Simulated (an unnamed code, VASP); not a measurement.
# Cross-check of GeS between VASP and the unnamed code, part 2 of 2

One calculation is typed for both programs; each brings its own data sets. How far apart do they land? Of the first pair: The structure shown is the start of the unnamed-code relaxation below; VASP solves that cell, so the two are compared at the walk's first step.

VASP 6.6.1 and the unnamed code.

So far: Set-up; the unnamed code: relaxation, PBE with D3(BJ); VASP: single point, PBE with D3(BJ), start cell, pair 1.

### Step 3. VASP: single point, PBE with D3(BJ), start cell, pair 1 (continued)

Level of this step: PBE with D3(BJ); plane waves and PAW (S, Ge_d) (VASP).

Numbers of over 12 decimals in the logs are rounded to 6 here.

Parts of OUTCAR (step 3):

```text
ion  position               nearest neighbor table
   1  0.849  0.250  0.495-   8 2.45   8 2.45   7 2.45
   2  0.651  0.750  0.995-   7 2.45   7 2.45   8 2.45
   3  0.349  0.250  0.005-   6 2.45   6 2.45   5 2.45
   4  0.151  0.750  0.505-   5 2.45   5 2.45   6 2.45
   5  0.124  0.250  0.135-   4 2.45   4 2.45   3 2.45
   6  0.376  0.750  0.635-   3 2.45   3 2.45   4 2.45
   7  0.624  0.250  0.365-   2 2.45   2 2.45   1 2.45
   8  0.876  0.750  0.865-   1 2.45   1 2.45   2 2.45

  LATTYP: Found a simple orthorhombic cell.
 ALAT       =     3.6569300000
 B/A-ratio  =     1.1830521776
 C/A-ratio  =     2.8946788700

 Subroutine GETGRP returns: Found  8 space group operations
 (whereof  2 operations were pure point group operations)

The static configuration has the point symmetry S_2 .
 The point group associated with its full space group is D_2h.

 Found    196 irreducible k-points:

   k-points           NKPTS =    196   k-points in BZ     NKDIM =    196   number of bands    NBANDS=     49

   dimension x,y,z NGX =    70 NGY =   24 NGZ =   30
   dimension x,y,z NGXF=   140 NGYF=   48 NGZF=   60

   ENCUT  =  410.0 eV  30.13 Ry    5.49 a.u.  17.48  6.04  7.14*2*pi/ulx,y,z

   NELECT =      80.0000    total number of electrons

 k-points in reciprocal lattice and weights: Automatic mesh
   0.00000000  0.00000000  0.00000000       0.001
   0.16666667  0.00000000  0.00000000       0.002
   0.33333333  0.00000000  0.00000000       0.002
   0.50000000  0.00000000  0.00000000       0.001
   0.00000000  0.08333333  0.00000000       0.002
   0.16666667  0.08333333  0.00000000       0.005
   0.33333333  0.08333333  0.00000000       0.005
   0.50000000  0.08333333  0.00000000       0.002
   0.00000000  0.16666667  0.00000000       0.002
[...]
0.33333333  0.50000000  0.50000000       0.002
   0.50000000  0.50000000  0.50000000       0.001

 average (electrostatic) potential at core
       1 -86.7145       2 -86.7145       3 -86.7145       4 -86.7145       5 -74.2694
       6 -74.2694       7 -74.2694       8 -74.2694

 E-fermi :   5.3522

 k-point     1 :       0.0000    0.0000    0.0000
  band No.  band energies     occupation
    ...
     36       2.7126      2.00000
     37       3.1219      2.00000
     38       3.9085      2.00000
     39       3.9910      2.00000
     40       4.7194      2.00000
     41       5.9436      0.00000
     42       7.4252      0.00000
     43       7.5526      0.00000
     44       7.8181      0.00000
     45       7.9849      0.00000
    ...

 k-point     2 :       0.1667    0.0000    0.0000
  band No.  band energies     occupation
    ...
     36       2.6787      2.00000
     37       3.0941      2.00000
     38       3.6260      2.00000
     39       4.0620      2.00000
     40       4.6865      2.00000
     41       6.2595      0.00000
     42       7.3577      0.00000
     43       7.4778      0.00000
     44       7.7890      0.00000
     45       8.0971      0.00000
    ...

 k-point     3 :       0.3333    0.0000    0.0000
  band No.  band energies     occupation
    ...
     36       2.7723      2.00000
     37       3.0155      2.00000
     38       3.1294      2.00000
     39       4.2205      2.00000
     40       4.5829      2.00000
     41       6.8538      0.00000
     42       7.2726      0.00000
     43       7.3638      0.00000
     44       7.6600      0.00000
     45       8.3435      0.00000
    ...

 Edisp (eV)   -2.62475

  Total       1.43713     1.47636     1.40962     0.00000     0.00000     0.00000
  in kB      13.74843    14.12370    13.48524     0.00000     0.00000     0.00000
  external pressure =       13.79 kB  Pullay stress =        0.00 kB

  energy-cutoff  :      410.00
  volume of cell :      167.48
      direct lattice vectors                 reciprocal lattice vectors
    10.585638000  0.000000000  0.000000000     0.094467617  0.000000000  0.000000000
     0.000000000  3.656930000  0.000000000     0.000000000  0.273453416  0.000000000
     0.000000000  0.000000000  4.326339000     0.000000000  0.000000000  0.231142312

 POSITION                                       TOTAL-FORCE (eV/Angst)
 -----------------------------------------------------------------------------------
      8.99122      0.91423      2.14063         0.061747      0.000000     -0.064196
      6.88724      2.74270      4.30380        -0.061747      0.000000     -0.064196
      3.69840      0.91423      0.02254         0.061747      0.000000      0.064196
      1.59442      2.74270      2.18571        -0.061747      0.000000      0.064196
      1.31730      0.91423      0.58450        -0.087211      0.000000     -0.070020
      3.97552      2.74270      2.74767         0.087211      0.000000     -0.070020
      6.61012      0.91423      1.57866        -0.087211      0.000000      0.070020
      9.26834      2.74270      3.74183         0.087211      0.000000      0.070020
 -----------------------------------------------------------------------------------
    total drift:                                0.000644     -0.000071     -0.000404

  FREE ENERGIE OF THE ION-ELECTRON SYSTEM (eV)
  ---------------------------------------------------
  free  energy   TOTEN  =       -39.2369188238 eV

  energy  without entropy=      -39.2369188238  energy(sigma->0) =      -39.23691882

 total charge
# of ion       s       p       d       tot
------------------------------------------
    1        1.354   2.342   0.000   3.696
    2        1.354   2.342   0.000   3.696
    3        1.354   2.342   0.000   3.696
    4        1.354   2.342   0.000   3.696
    5        1.310   0.802  10.039  12.151
    6        1.310   0.802  10.039  12.151
    7        1.310   0.802  10.039  12.151
    8        1.310   0.802  10.039  12.151
--------------------------------------------------
tot         10.657  12.578  40.155  63.390

[... 3 further parts left out ...]
```

The run ends at a pressure of 1.38 GPa, with forces up to 0.11 eV/Å.

### Step 4. Comparison

Known differences besides the potentials themselves: the cutoff is 420 eV in the unnamed code and 410 eV in VASP. Total energies have different zeros and are not compared.

Forces (eV/Å; atoms numbered as in POSCAR):

| atom | unnamed code x, y, z | VASP x, y, z |
| --- | --- | --- |
| S1 | 0.063, 0.000, -0.062 | 0.062, 0.000, -0.064 |
| S2 | -0.063, 0.000, -0.062 | -0.062, 0.000, -0.064 |
| S3 | 0.063, 0.000, 0.062 | 0.062, 0.000, 0.064 |
| S4 | -0.063, 0.000, 0.062 | -0.062, 0.000, 0.064 |
| Ge5 | -0.091, 0.000, -0.068 | -0.087, 0.000, -0.070 |
| Ge6 | 0.091, 0.000, -0.068 | 0.087, 0.000, -0.070 |
| Ge7 | -0.091, 0.000, 0.068 | -0.087, 0.000, 0.070 |
| Ge8 | 0.091, 0.000, 0.068 | 0.087, 0.000, 0.070 |

The forces differ by 2.0 meV/Å r.m.s., which is 3.4 % of the r.m.s. force of 0.058 eV/Å (both taken over all components).

### Step 5. The unnamed code: relaxation, PBE with D3(BJ)

This run makes the geometry at which the two programs are then compared.

The structure compared here is the end of the unnamed-code relaxation.

This is the run of step 2 again, met here at its other cell.

### Step 6. VASP: single point, PBE with D3(BJ), cell relaxed in part, pair 2

The same cell, functional, mesh and smearing now go to VASP, with its own data sets.

INCAR reads:

```
SYSTEM = GeS
PREC = Accurate
ENCUT = 500
EDIFF = 1E-06
NELM = 120
ISMEAR = 0
SIGMA = 0.02
LREAL = .FALSE.
ALGO = Normal
GGA = PE
IVDW = 12
NBANDS = 49
LORBIT = 11
LWAVE = .FALSE.
LCHARG = .FALSE.
ISIF = 2
LASPH = .TRUE.
GGA_COMPAT = .FALSE.
EFERMI = MIDGAP
KPAR = 2
```

POSCAR reads:

```
GeS
1.0
   10.5788517165      0.0000000000      0.0000000000
    0.0000000000      3.6777165480      0.0000000000
    0.0000000000      0.0000000000      4.3046461188
S Ge
4 4
Direct
    0.8503715386      0.2500000000      0.4935379097
    0.6496284614      0.7500000000      0.9935379097
    0.3503715386      0.2500000000      0.0064620903
    0.1496284614      0.7500000000      0.5064620903
    0.1237622661      0.2500000000      0.1327164013
    0.3762377339      0.7500000000      0.6327164013
    0.6237622661      0.2500000000      0.3672835987
    0.8762377339      0.7500000000      0.8672835987
```

KPOINTS reads:

```
Automatic mesh
0
Gamma
6 12 12
0 0 0
```

The projector-augmented-wave data sets are S and Ge_d (PBE family, release 64).

The run is started by

```
mpirun -np 2 vasp_std
```

What it wrote:

```text
[... set-up lines as in an earlier step ...]
 entering main loop
       N       E                     dE             d eps       ncg     rms          rms(c)
DAV:   1     0.927242485012E+03    0.92724E+03   -0.35585E+04 24374   0.355E+03
DAV:   2     0.150966448941E+03   -0.77628E+03   -0.74341E+03 19216   0.978E+02
DAV:   3    -0.219171852290E+02   -0.17288E+03   -0.16477E+03 22067   0.232E+02
DAV:   4    -0.368781493896E+02   -0.14961E+02   -0.14704E+02 23400   0.743E+01
[...]
DAV:  12    -0.366203135088E+02    0.33273E-05   -0.33941E-05 21625   0.262E-02    0.104E-02
DAV:  13    -0.366203151860E+02   -0.16772E-05   -0.91591E-06 20845   0.206E-02    0.496E-03
DAV:  14    -0.366203151295E+02    0.56589E-07   -0.10940E-06 14263   0.813E-03
   1 F= -.39243824E+02 E0= -.39243824E+02  d E =0.000000E+00
```

OUTCAR, selected parts (step 6):

```text
 Edisp (eV)   -2.62351

  Total       1.10880     1.08967     1.15073     0.00000    -0.00000     0.00000
  in kB      10.60741    10.42442    11.00850     0.00000    -0.00000     0.00000
  external pressure =       10.68 kB  Pullay stress =        0.00 kB

 POSITION                                       TOTAL-FORCE (eV/Angst)
 -----------------------------------------------------------------------------------
      8.99595      0.91943      2.12451        -0.001613      0.000000     -0.001845
      6.87232      2.75829      4.27683         0.001613      0.000000     -0.001845
      3.70653      0.91943      0.02782        -0.001613     -0.000000      0.001845
      1.58290      2.75829      2.18014         0.001613     -0.000000      0.001845
      1.30926      0.91943      0.57130         0.004472     -0.000000     -0.003202
      3.98016      2.75829      2.72362        -0.004472      0.000000     -0.003202
      6.59869      0.91943      1.58103         0.004472      0.000000      0.003202
      9.26959      2.75829      3.73335        -0.004472     -0.000000      0.003202
 -----------------------------------------------------------------------------------
    total drift:                                0.000000      0.000000     -0.000000

  FREE ENERGIE OF THE ION-ELECTRON SYSTEM (eV)
  ---------------------------------------------------
  free  energy   TOTEN  =       -39.2438236217 eV

  energy  without entropy=      -39.2438236217  energy(sigma->0) =      -39.24382362

[... 1 part as in an earlier step ...]

[... 2 further parts left out ...]
[key lines of the parts left out:]
E-fermi :   5.3397
```

The run ends at a pressure of 1.07 GPa, with forces up to 0.0055 eV/Å.

### Step 7. Side by side

What differs besides the data sets and the points named for the pairs above, as far as they apply: the cutoff is 420 eV in the unnamed code and 500 eV in VASP; the unnamed code's pressure holds a Pulay correction, VASP's none. Total energies have different zeros and are not compared.

The two programs side by side:

| quantity | unnamed code | VASP | difference |
| --- | --- | --- | --- |
| pressure (GPa) | 1.18 | 1.07 | +0.11 |
| gap on the k mesh (eV) | 1.155 | 1.147 | +0.008 |

The largest component of a force difference here is 4 meV/Å. A gap on the mesh is an upper bound, since the band edges may lie between its points.

### Step 8. Outcome

```
r.m.s. force difference (single point, PBE with D3(BJ), start cell, pair 1)                   : 2.0 meV/Å
difference in gap on the k mesh (single point, PBE with D3(BJ), cell relaxed in part, pair 2) : 0.0076 eV
```

In words: The r.m.s. force difference is 2.0 meV/Å (single point, PBE with D3(BJ), start cell, pair 1), within the 12 meV/Å picked in this series as the mark of a large difference. Such differences can come from data sets, numerical settings and the points named under the comparisons, not from the functional's error against experiment.

[Lines on the potential files, build, host, timing and source positions are cut from VASP's logs without a mark.]

[Logs are printed without paths, hosts, clocks, repeated set-up lines and the standing remarks that a program may print on its own settings, such as how far it seeks lower states.]

[Hosts, paths, dates, database ids (printed as entryN), source tags and the programs' standing remarks are cut or masked in the printed files.]

[VASP runs that did not converge can be left out without a line of their own.]
